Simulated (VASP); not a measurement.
**TlBr (strained database structure): one PBE single-point calculation in two programs**

```
CELL_PARAMETERS angstrom
0.00000 3.13628 3.30169
3.30169 0.00000 3.30169
3.30169 3.13628 0.00000
ATOMIC_POSITIONS crystal
Tl 0.00000 0.00000 0.00000
Br 0.50000 0.50000 0.50000
```

Datasets and cutoffs are each program's own. VASP's cell holds 20 valence electrons and the unnamed code's 20. The unnamed code's stress includes a Pulay correction; VASP's doesn't.

Cutoffs: 520 eV in VASP, 420 eV in the unnamed code. k meshes: 6×6×6 and 6×6×6.

```csv
,VASP,unnamed code
gap between bands v and c,1.80 eV,1.79 eV
least direct gap,1.80 eV,1.79 eV
pressure,3.0 GPa,3.1 GPa
```

Band v is the last that the valence electrons fill when counted band by band, and c is the next. Levels in eV from the top of v, the unnamed code:

```tsv
point	v−1	v	c	c+1
Γ	-2.05	-2.05	5.99	5.99
X	-2.76	-2.76	5.35	5.62
K	-2.40	-1.61	3.96	4.86
L	-1.88	0.00	1.79	3.75
W	-3.22	-1.22	3.64	4.83
```

VASP:

```
point    v−1      v     c   c+1
    Γ  -2.05  -2.05  6.00  6.00
    X  -2.75  -2.75  5.36  5.63
    K  -2.39  -1.61  3.97  4.87
    L  -1.87   0.00  1.80  3.76
    W  -3.21  -1.22  3.65  4.84
```

The PBE single point behind this (2 atoms in its input) took 33 s of wall time on one MPI rank of Intel Xeon Platinum 8488C. Launch command: `mpirun -np 1 vasp_std`. The host was shared, so the time is rough.
